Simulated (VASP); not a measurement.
# BiBrO (P4/nmm) in VASP: notebook, part 2 of 2

VASP 6.6.1. The steps go on from the part before.

## (4) Single point, PBEsol (23.16 Å³/atom)

This run uses another cell than the first one, of 23.16 Å³/atom.

Input file INCAR:

```
SYSTEM = BiBrO
  PREC = Accurate
  ENCUT = 520
  EDIFF = 1E-7
  ISMEAR = 0
  SIGMA = 0.02
  LREAL = .False.
  LASPH = .True.
  NELM = 60
  ALGO = Normal
  ISIF = 2
  LWAVE = .False.
  LCHARG = .True.
  GGA = PS
  LELF = .True.
  LVHAR = .True.
  NBANDS = 37
```

Input file KPOINTS:

```
Automatic mesh
0
Gamma
  8 8 4
  0 0 0
```

Input file POSCAR:

```
BiBrO
1.0
    3.9030804744      0.0000000000      0.0000000000
    0.0000000000      3.9030804744      0.0000000000
    0.0000000000      0.0000000000      9.1227830868
Bi Br O
2 2 2
Direct
    0.0000000000      0.5000000000      0.1376493272
    0.5000000000      0.0000000000      0.8623506728
    0.0000000000      0.5000000000      0.6905053363
    0.5000000000      0.0000000000      0.3094946637
    0.0000000000      0.0000000000      0.0000000000
    0.5000000000      0.5000000000      0.0000000000
```

Potentials or basis: VASP PAW PBE potentials, release 64 (Bi_d, Br, O).

The run is started by

```bash
cat potpaw_PBE.64/Bi_d/POTCAR potpaw_PBE.64/Br/POTCAR potpaw_PBE.64/O/POTCAR > POTCAR
mpirun -np 1 vasp_std > vasp.out
```

OUTCAR:

```text
SYSTEM = BiBrO
   PREC = Accurate
   ENCUT = 520
   EDIFF = 1E-7
   ISMEAR = 0
   LREAL = .False.
   LASPH = .True.
   NELM = 60
   ISIF = 2
   GGA = PS

 ion  position               nearest neighbor table
   1  0.000  0.500  0.138-   5 2.32   6 2.32   5 2.32   6 2.32   4 3.17   4 3.17   4 3.17   4 3.17
                             2 3.73   2 3.73   2 3.73   2 3.73
   2  0.500  0.000  0.862-   5 2.32   6 2.32   6 2.32   5 2.32   3 3.17   3 3.17   3 3.17   3 3.17
                             1 3.73   1 3.73   1 3.73   1 3.73
   3  0.000  0.500  0.691-   2 3.17   2 3.17   2 3.17   2 3.17
[... 1173 lines left out ...]
  -------------------------------------------------------------------------------------
  Total       -0.3315385     -0.3315385     -0.2489437      0.0000000      0.0000000      0.0000000
  in kB       -3.8221009     -3.8221009     -2.8699170      0.0000000      0.0000000      0.0000000
  external PRESSURE =      -3.5047063 kB  Pullay stress =       0.0000000 kB

 VOLUME and BASIS-vectors are now :
 -----------------------------------------------------------------------------
  energy-cutoff  :      520.00
  volume of cell :      138.98
      direct lattice vectors                 reciprocal lattice vectors
     3.903080474  0.000000000  0.000000000     0.256207887  0.000000000  0.000000000
     0.000000000  3.903080474  0.000000000     0.000000000  0.256207887  0.000000000
     0.000000000  0.000000000  9.122783087     0.000000000  0.000000000  0.109615672

 POSITION                                       TOTAL-FORCE (eV/Angst)
 -----------------------------------------------------------------------------------
      0.00000      1.95154      1.25574        -0.000000      0.000000      0.048862
      1.95154      0.00000      7.86704        -0.000000      0.000000     -0.048862
      0.00000      1.95154      6.29933        -0.000000      0.000000     -0.003849
      1.95154      0.00000      2.82345         0.000000      0.000000      0.003849
      0.00000      0.00000      0.00000        -0.000000      0.000000     -0.000000
      1.95154      1.95154      0.00000         0.000000     -0.000000     -0.000000
 -----------------------------------------------------------------------------------
    total drift:                                0.000000      0.000000     -0.000000

  FREE ENERGIE OF THE ION-ELECTRON SYSTEM (eV)
  ---------------------------------------------------
  free  energy   TOTEN  =       -29.7739132722 eV

  energy  without entropy=      -29.7739132722  energy(sigma->0) =      -29.77391327
```

OSZICAR:

```text
N       E                     dE             d eps       ncg     rms          rms(c)
DAV:   1     0.622902811264E+03    0.62290E+03   -0.27192E+04  3330   0.163E+03
DAV:   2     0.568761227374E+02   -0.56603E+03   -0.54485E+03  3514   0.438E+02
DAV:   3    -0.291015176480E+02   -0.85978E+02   -0.83562E+02  3946   0.179E+02
DAV:   4    -0.334897957132E+02   -0.43883E+01   -0.43427E+01  3876   0.425E+01
DAV:   5    -0.336339219346E+02   -0.14413E+00   -0.14403E+00  4452   0.801E+00    0.116E+01
DAV:   6    -0.299240713366E+02    0.37099E+01   -0.13289E+01  4912   0.387E+01    0.501E+00
DAV:   7    -0.297950951100E+02    0.12898E+00   -0.30061E+00  3594   0.913E+00    0.296E+00
DAV:   8    -0.297848449886E+02    0.10250E-01   -0.60211E-01  4000   0.388E+00    0.110E+00
DAV:   9    -0.297731527292E+02    0.11692E-01   -0.51129E-02  4932   0.179E+00    0.393E-01
DAV:  10    -0.297738047654E+02   -0.65204E-03   -0.14082E-02  4068   0.867E-01    0.102E-01
DAV:  11    -0.297738694989E+02   -0.64734E-04   -0.96923E-04  4391   0.196E-01    0.365E-02
DAV:  12    -0.297739148898E+02   -0.45391E-04   -0.20711E-04  3937   0.735E-02    0.191E-02
DAV:  13    -0.297739131526E+02    0.17372E-05   -0.35767E-05  4900   0.419E-02    0.621E-03
DAV:  14    -0.297739131437E+02    0.89040E-08   -0.41665E-06  4054   0.125E-02    0.172E-03
DAV:  15    -0.297739132893E+02   -0.14556E-06   -0.76419E-07  3440   0.472E-03    0.500E-04
DAV:  16    -0.297739132722E+02    0.17115E-07   -0.65447E-08  2730   0.185E-03
   1 F= -.29773913E+02 E0= -.29773913E+02  d E =-.241162E-27
```

stdout:

```text
POSCAR found type information on POSCAR BiBrO
 POSCAR found :  3 types and       6 ions
 scaLAPACK will be used
 -----------------------------------------------------------------------------
|                                                                             |
|                                                                             |
|     You enforced a specific xc type in the INCAR file but a different       |
|     I HOPE YOU KNOW WHAT YOU ARE DOING!                                     |
|                                                                             |
 -----------------------------------------------------------------------------

 LDA part: xc-table for (Slater+PW92), standard interpolation
 POSCAR, INCAR and KPOINTS ok, starting setup
 FFT: planning ... GRIDC
 FFT: planning ... GRID_SOFT
 FFT: planning ... GRID
 WAVECAR not read
 entering main loop
```

It took 3.8 min on 1 thread of Intel Xeon Platinum 8488C (Sapphire Rapids), shared host; peak memory 0.36 GiB.

What came out:

| Property | Result |
| --- | --- |
| Free energy | -29.7739 eV |
| Pressure | -0.4 GPa |
| Largest force | 0.049 eV/Å |
| Band gap on the k mesh | 2.28 eV (least direct gap 2.69 eV) |

Forces in eV/Å, atoms in the order of the input:
```
Bi   0.000  0.000  0.049
Bi   0.000  0.000 -0.049
Br   0.000  0.000 -0.004
Br   0.000  0.000  0.004
O    0.000  0.000  0.000
O    0.000  0.000  0.000
```

Stress tensor (GPa, compression positive):
```
-0.38  0.00  0.00
 0.00 -0.38  0.00
 0.00  0.00 -0.29
```

Caveat: the PAW data sets were made with another functional, which shifts forces and pressure a little; spin-orbit coupling is left out, which moves the levels of the heavy elements; this functional lacks dispersion, which binds layers or chains, so the pressure and a relaxed spacing across them are unreliable. A k mesh can miss the band edges.

## (5) The runs side by side

```tsv
cell	gap on the mesh (eV)	pressure (GPa)	largest force (eV/Å)
a = 3.907, b = 3.907, c = 8.525 Å, 6 atoms, atomic positions A	2.17	-0.3	0.05
a = 3.906, b = 3.906, c = 8.780 Å, 6 atoms, atomic positions B	2.23	-0.4	0.05
a = 3.903, b = 3.903, c = 9.123 Å, 6 atoms, atomic positions C	2.28	-0.4	0.05
```

Alike in all rows: task single point; level PBEsol; potentials or basis VASP PAW PBE potentials, release 64 (Bi_d, Br, O); no spin polarisation; k mesh 8 × 8 × 4; cutoff (eV) 520; smearing gaussian 0.02 eV.

Caveats: the PAW data sets were made with another functional, which shifts forces and pressure a little; spin-orbit coupling is left out, which moves the levels of the heavy elements; this functional lacks dispersion, which binds layers or chains, so the pressure and a relaxed spacing across them are unreliable.

Total energies depend on the potentials used, so only differences within one code and one set of settings carry meaning.
